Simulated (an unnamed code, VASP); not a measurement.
# HfS2: VASP beside the unnamed code, part 2 of 3

Wanted: the spread between two codes on one cell, functional and k mesh. The cell is taken from a series of runs on this material, whose earlier steps may have relaxed, scaled, displaced or heated it; both programs get it as it stands.

VASP 6.6.1 and the unnamed code.

So far: The starting structure; the unnamed code: zone-centre phonons, RPBE.

### Step 3. VASP: zone-centre phonons, RPBE

Level of this step: RPBE; plane waves and PAW (Hf_pv, S) (VASP).

The same cell, functional and mesh now go to VASP, with its own data sets.

Lines of VASP's logs that name or quote its potential files are left out.

INCAR reads:

```
SYSTEM = HfS2
PREC = Accurate
ENCUT = 500
EDIFF = 1E-08
NELM = 120
ISMEAR = 0
SIGMA = 0.01
LREAL = .FALSE.
ALGO = Normal
GGA = RP
NBANDS = 17
LASPH = .TRUE.
LORBIT = 11
LWAVE = .FALSE.
LCHARG = .FALSE.
ISIF = 2
IBRION = 8
LEPSILON = .TRUE.
GGA_COMPAT = .FALSE.
EFERMI = MIDGAP
KPAR = 2
```

POSCAR reads:

```
HfS2
1.0
    3.6890884219      0.0000000000      0.0000000000
   -1.8445442110      3.1948442902      0.0000000000
    0.0000000000      0.0000000000      7.8051822306
Hf S
1 2
Direct
    0.0000000000      0.0000000000      0.0000000000
    0.6666666667      0.3333333333      0.8145790318
    0.3333333333      0.6666666667      0.1854209682
```

KPOINTS reads:

```
Automatic mesh
0
Gamma
9 9 4
0 0 0
```

Potentials, in the order of the species: Hf_pv and S (PBE family, release 64).

Launch:

```bash
$ mpirun -np 2 vasp_std
```

The program printed:

```text
[banner, memory and clock lines left out]
running    2 mpi-ranks, on    1 nodes
 distrk:  each k-point on    1 cores,    2 groups
 distr:  one band on    1 cores,    1 groups

 POSCAR found type information on POSCAR HfS
 POSCAR found :  2 types and       3 ions
|                                                                             |
|               ----> ADVICE to this user running VASP <----                  |
|                                                                             |
|     You enforced a specific xc type in the INCAR file but a different       |
|     [... a line on the potential file left out ...]
|     I HOPE YOU KNOW WHAT YOU ARE DOING!                                     |
|                                                                             |

 LDA part: xc-table for (Slater+PW92), standard interpolation
 POSCAR, INCAR and KPOINTS ok, starting setup
 FFT: planning ... GRIDC
 FFT: planning ... GRID_SOFT
 FFT: planning ... GRID
 WAVECAR not read
 entering main loop
       N       E                     dE             d eps       ncg     rms          rms(c)
DAV:   1     0.937207454775E+02    0.93721E+02   -0.10358E+04  1534   0.106E+03
DAV:   2    -0.174146429889E+02   -0.11114E+03   -0.10804E+03  1886   0.226E+02
DAV:   3    -0.238612446143E+02   -0.64466E+01   -0.64260E+01  1972   0.490E+01
DAV:   4    -0.239599465649E+02   -0.98702E-01   -0.98628E-01  2038   0.687E+00
DAV:   5    -0.239627097803E+02   -0.27632E-02   -0.27622E-02  2078   0.107E+00    0.455E+01
DAV:   6    -0.220851610591E+02    0.18775E+01   -0.51475E+00  1686   0.109E+01    0.349E+01
DAV:   7    -0.220883540918E+02   -0.31930E-02   -0.19480E+00  2029   0.804E+00    0.359E+00
DAV:   8    -0.220042713341E+02    0.84083E-01   -0.41730E-01  1721   0.349E+00    0.179E+00
DAV:   9    -0.220006083354E+02    0.36630E-02   -0.29762E-02  1980   0.110E+00    0.902E-01
DAV:  10    -0.220003553868E+02    0.25295E-03   -0.38419E-03  2014   0.323E-01    0.384E-01
DAV:  11    -0.220001019011E+02    0.25349E-03   -0.34975E-04  2048   0.123E-01    0.172E-01
DAV:  13    -0.219999657668E+02    0.37924E-04   -0.42674E-05  2079   0.327E-02    0.264E-02
DAV:  14    -0.219999621344E+02    0.36323E-05   -0.47437E-06  2132   0.126E-02    0.648E-03
DAV:  15    -0.219999621945E+02   -0.60110E-07   -0.21059E-07  2000   0.265E-03    0.290E-03
DAV:  16    -0.219999622810E+02   -0.86442E-07   -0.85101E-08  2086   0.168E-03    0.175E-03
DAV:  17    -0.219999622392E+02    0.41757E-07   -0.14331E-08  1463   0.734E-04    0.771E-04
DAV:  18    -0.219999622288E+02    0.10386E-07   -0.15291E-09  1100   0.263E-04    0.405E-04
DAV:  19    -0.219999622328E+02   -0.39306E-08   -0.50330E-10   952   0.146E-04
   1 F= -.21999962E+02 E0= -.21999962E+02  d E =0.000000E+00
 Linear response reoptimize wavefunctions to high precision
DAV:   1    -0.219999622331E+02   -0.30263E-09   -0.11523E-10  1214   0.731E-05
DAV:   2    -0.219999622332E+02   -0.11573E-09   -0.20091E-11   928   0.293E-05
DAV:   3    -0.219999622332E+02   -0.26148E-10   -0.87407E-12   907   0.154E-05
 Linear response G [H, r] |phi>, progress :
  Direction:   1
       N       E                     dE             d eps       ncg     rms
RMM:   1    -0.756214886106E+02   -0.75621E+02    0.11958E+03  1843   0.218E+02
RMM:   2    -0.876992741188E+02   -0.12078E+02   -0.66221E+01  2967   0.375E+01
RMM:   3    -0.880638790862E+02   -0.36460E+00   -0.51647E+00  3077   0.104E+01
RMM:   4    -0.880393599898E+02    0.24519E-01   -0.38912E-01  3231   0.292E+00
RMM:   5    -0.880375311604E+02    0.18288E-02   -0.50191E-02  3385   0.822E-01
RMM:   6    -0.880375094660E+02    0.21694E-04   -0.48596E-03  3299   0.233E-01
RMM:   7    -0.880375342068E+02   -0.24741E-04   -0.47060E-04  3350   0.720E-02
RMM:   8    -0.880375371903E+02   -0.29835E-05   -0.27137E-04  3378   0.244E-02
RMM:   9    -0.880375383619E+02   -0.11716E-05   -0.67753E-04  3362   0.103E-02
RMM:  10    -0.880375382351E+02    0.12682E-06   -0.21219E-04  3148   0.641E-03
RMM:  11    -0.880375373395E+02    0.89567E-06    0.64795E-05  3059   0.525E-03
RMM:  12    -0.880375376442E+02   -0.30476E-06   -0.35318E-04  2878   0.491E-03
RMM:  13    -0.880375374938E+02    0.15038E-06   -0.15245E-04  2779   0.478E-03
RMM:  14    -0.880375373298E+02    0.16407E-06   -0.19272E-04  2644   0.472E-03
RMM:  15    -0.880375375759E+02   -0.24608E-06   -0.24319E-04  2565   0.471E-03
 Linear response G [H, r] |phi>, progress :
  Direction:   2
       N       E                     dE             d eps       ncg     rms
RMM:   1    -0.768305342826E+02   -0.76831E+02    0.11670E+03  1844   0.216E+02
RMM:   2    -0.897427611306E+02   -0.12912E+02   -0.68054E+01  2972   0.374E+01
RMM:   3    -0.900905491477E+02   -0.34779E+00   -0.46323E+00  3076   0.986E+00
RMM:   4    -0.900763329121E+02    0.14216E-01   -0.29660E-01  3177   0.261E+00
[...]
RMM:  13    -0.178776388396E+01   -0.14544E-05   -0.73175E-07  5774   0.456E-04    0.130E-04
RMM:  14    -0.178776309049E+01    0.79347E-06   -0.23209E-06  4619   0.399E-04    0.630E-05
RMM:  15    -0.178776311717E+01   -0.26686E-07   -0.17321E-06  3624   0.384E-04    0.316E-05
RMM:  16    -0.178776314258E+01   -0.25410E-07   -0.22665E-06  3567   0.384E-04    0.997E-06
 change of polarisation eV/A/(eV/A) component  2 :    -0.638     3.304    -0.000
[...]
RMM:   4    -0.227211357895E+00    0.53647E-03   -0.18338E-04  6773   0.826E-02    0.129E-01
RMM:   5    -0.226688612242E+00    0.52275E-03   -0.56934E-05  6119   0.568E-02    0.991E-03
RMM:   6    -0.226661021995E+00    0.27590E-04   -0.41018E-06  7116   0.126E-02    0.876E-03
RMM:   7    -0.226663931303E+00   -0.29093E-05   -0.21892E-09  6969   0.542E-03    0.502E-03
RMM:   8    -0.226654042636E+00    0.98887E-05    0.38086E-07  7056   0.240E-03    0.225E-03
RMM:   9    -0.226653291785E+00    0.75085E-06   -0.90424E-08  7157   0.102E-03    0.133E-04
RMM:  10    -0.226653282400E+00    0.93852E-08   -0.10447E-07  7841   0.387E-04    0.158E-04
RMM:  11    -0.226653531188E+00   -0.24879E-06   -0.27608E-08  7481   0.212E-04    0.779E-05
RMM:  12    -0.226653520348E+00    0.10840E-07   -0.87008E-08  7757   0.143E-04    0.624E-05
RMM:  13    -0.226653511733E+00    0.86153E-08   -0.11920E-08  7679   0.114E-04    0.150E-05
 first order change of Fermi-energy   0.83991E-04
 force on displaced ion       1 direction 1 :  -3.027   0.000   0.000
 Born effective charge ion    1 direction 1 :   6.698   0.000   0.000
 Linear response progress:
  Degree of freedom:   2/  4
       N       E                     dE             d eps       ncg     rms          rms(c)
RMM:   1    -0.263220419196E+00   -0.26322E+00    0.35302E+00  1654   0.117E+01
RMM:   2    -0.266074451645E+00   -0.28540E-02   -0.37637E-02  2257   0.129E+00    0.419E-01
RMM:   3    -0.264765474612E+00    0.13090E-02   -0.21970E-03  2899   0.245E-01    0.204E-01
RMM:   4    -0.264077935065E+00    0.68754E-03   -0.26099E-04  2995   0.889E-02    0.140E-01
RMM:   5    -0.263405991133E+00    0.67194E-03   -0.25593E-04  2793   0.967E-02    0.220E-02
RMM:   6    -0.263431618398E+00   -0.25627E-04   -0.41756E-05  3125   0.240E-02    0.193E-02
RMM:   7    -0.263471855829E+00   -0.40237E-04   -0.53495E-06  2825   0.151E-02    0.740E-03
RMM:   8    -0.263482069215E+00   -0.10213E-04   -0.45101E-08  2871   0.488E-03    0.287E-03
RMM:   9    -0.263483073607E+00   -0.10044E-05   -0.12645E-06  3026   0.258E-03    0.405E-04
RMM:  10    -0.263483787378E+00   -0.71377E-06    0.92888E-07  3283   0.971E-04    0.427E-04
RMM:  11    -0.263483707486E+00    0.79892E-07    0.54851E-07  3185   0.506E-04    0.151E-04
RMM:  12    -0.263483691104E+00    0.16382E-07    0.58506E-07  3216   0.298E-04    0.530E-05
RMM:  13    -0.263483736486E+00   -0.45382E-07    0.15330E-06  3491   0.167E-04    0.166E-05
RMM:  14    -0.263483764630E+00   -0.28145E-07    0.59267E-07  3207   0.129E-04    0.841E-06
[...]
RMM:  19    -0.263483769388E+00    0.65795E-09    0.17579E-07  2771   0.916E-05    0.482E-07
RMM:  20    -0.263483770295E+00   -0.90605E-09    0.16043E-07  2706   0.911E-05    0.220E-07
RMM:  21    -0.263483770135E+00    0.15959E-09    0.18913E-07  2645   0.909E-05    0.384E-07
RMM:  22    -0.263483770335E+00   -0.20043E-09    0.17317E-07  2604   0.908E-05    0.215E-07
RMM:  23    -0.263483770751E+00   -0.41522E-09    0.15134E-07  2561   0.907E-05    0.312E-07
RMM:  24    -0.263483770636E+00    0.11499E-09    0.17421E-07  2549   0.907E-05    0.167E-07
RMM:  25    -0.263483770984E+00   -0.34848E-09    0.10118E-07  2515   0.907E-05    0.197E-07
RMM:  26    -0.263483771068E+00   -0.83841E-10    0.49005E-08  2514   0.907E-05    0.154E-07
 first order change of Fermi-energy   0.86976E-04
 force on displaced ion       1 direction 3 :   0.000  -0.000 -15.624
 Born effective charge ion    1 direction 3 :   0.000  -0.000   1.062
 Linear response progress:
  Degree of freedom:   3/  4
       N       E                     dE             d eps       ncg     rms          rms(c)
RMM:   1    -0.104240227928E+00   -0.10424E+00    0.24550E-02 13890   0.190E+00
RMM:   2    -0.104534369771E+00   -0.29414E-03   -0.28274E-03  9374   0.327E-01    0.444E-01
RMM:   3    -0.105035666513E+00   -0.50130E-03   -0.41424E-04  9866   0.105E-01    0.266E-01
RMM:   4    -0.105904960392E+00   -0.86929E-03   -0.35312E-04  9439   0.946E-02    0.269E-02
RMM:   5    -0.105738084873E+00    0.16688E-03   -0.27150E-05  9959   0.255E-02    0.154E-02
RMM:   6    -0.105731667460E+00    0.64174E-05   -0.28051E-06 10206   0.827E-03    0.706E-03
RMM:   7    -0.105776739295E+00   -0.45072E-04   -0.86582E-07  9539   0.475E-03    0.215E-03
RMM:   8    -0.105765781444E+00    0.10958E-04   -0.98605E-08  9950   0.147E-03    0.124E-03
RMM:   9    -0.105764895337E+00    0.88611E-06   -0.69223E-08 10506   0.636E-04    0.135E-04
RMM:  10    -0.105764902118E+00   -0.67809E-08   -0.27649E-09 10895   0.226E-04    0.453E-05
 first order change of Fermi-energy  -0.11094E+00
 force on displaced ion       2 direction 1 :  -4.245  -0.001  -0.001
 Born effective charge ion    2 direction 1 :  -3.370  -0.000   0.000
 Linear response progress:
  Degree of freedom:   4/  4
       N       E                     dE             d eps       ncg     rms          rms(c)
RMM:   1    -0.130557824613E+00   -0.13056E+00    0.17615E-02  3612   0.187E+00
RMM:   2    -0.128988545482E+00    0.15693E-02   -0.26630E-03  2432   0.315E-01    0.525E-01
RMM:   3    -0.129126226239E+00   -0.13768E-03   -0.42489E-04  2463   0.957E-02    0.285E-01
RMM:   4    -0.129399444329E+00   -0.27322E-03   -0.15850E-04  2653   0.520E-02    0.585E-02
RMM:   5    -0.129380554041E+00    0.18890E-04   -0.12029E-05  2566   0.186E-02    0.156E-02
RMM:   6    -0.129346040054E+00    0.34514E-04   -0.20774E-06  2535   0.656E-03    0.749E-03
RMM:   7    -0.129337813654E+00    0.82264E-05   -0.57795E-07  2613   0.360E-03    0.161E-03
RMM:   8    -0.129344416696E+00   -0.66030E-05   -0.28961E-07  2704   0.131E-03    0.621E-04
RMM:   9    -0.129344325724E+00    0.90971E-07   -0.29842E-08  2655   0.529E-04    0.234E-04
RMM:  10    -0.129343009728E+00    0.13160E-05   -0.14029E-08  2625   0.348E-04    0.105E-04
RMM:  11    -0.129343342262E+00   -0.33253E-06   -0.11901E-07  2706   0.144E-04    0.686E-05
RMM:  12    -0.129343480427E+00   -0.13816E-06   -0.86869E-08  2683   0.117E-04    0.298E-05
RMM:  13    -0.129343392924E+00    0.87503E-07   -0.11791E-07  2928   0.863E-05    0.172E-05
RMM:  14    -0.129343419390E+00   -0.26466E-07   -0.13147E-07  2931   0.812E-05    0.531E-06
RMM:  15    -0.129343420043E+00   -0.65315E-09   -0.49222E-08  2803   0.778E-05    0.445E-06
 first order change of Fermi-energy   0.13253E+00
 force on displaced ion       2 direction 3 :   0.000  -0.000  -9.499
 Born effective charge ion    2 direction 3 :  -0.000  -0.000  -0.531
 Born effective charges drift removed
 Linear response finished
```

[end of part 2 of 3]

[Lines on the potential files, build, host, timing and source positions are cut from VASP's logs without a mark.]

[Logs are printed without paths, hosts, clocks, repeated set-up lines and the standing remarks that a program may print on its own settings, such as how far it seeks lower states.]

[Hosts, paths, dates, database ids (printed as entryN), source tags and the programs' standing remarks are cut or masked in the printed files.]

[VASP runs that did not converge can be left out without a line of their own.]
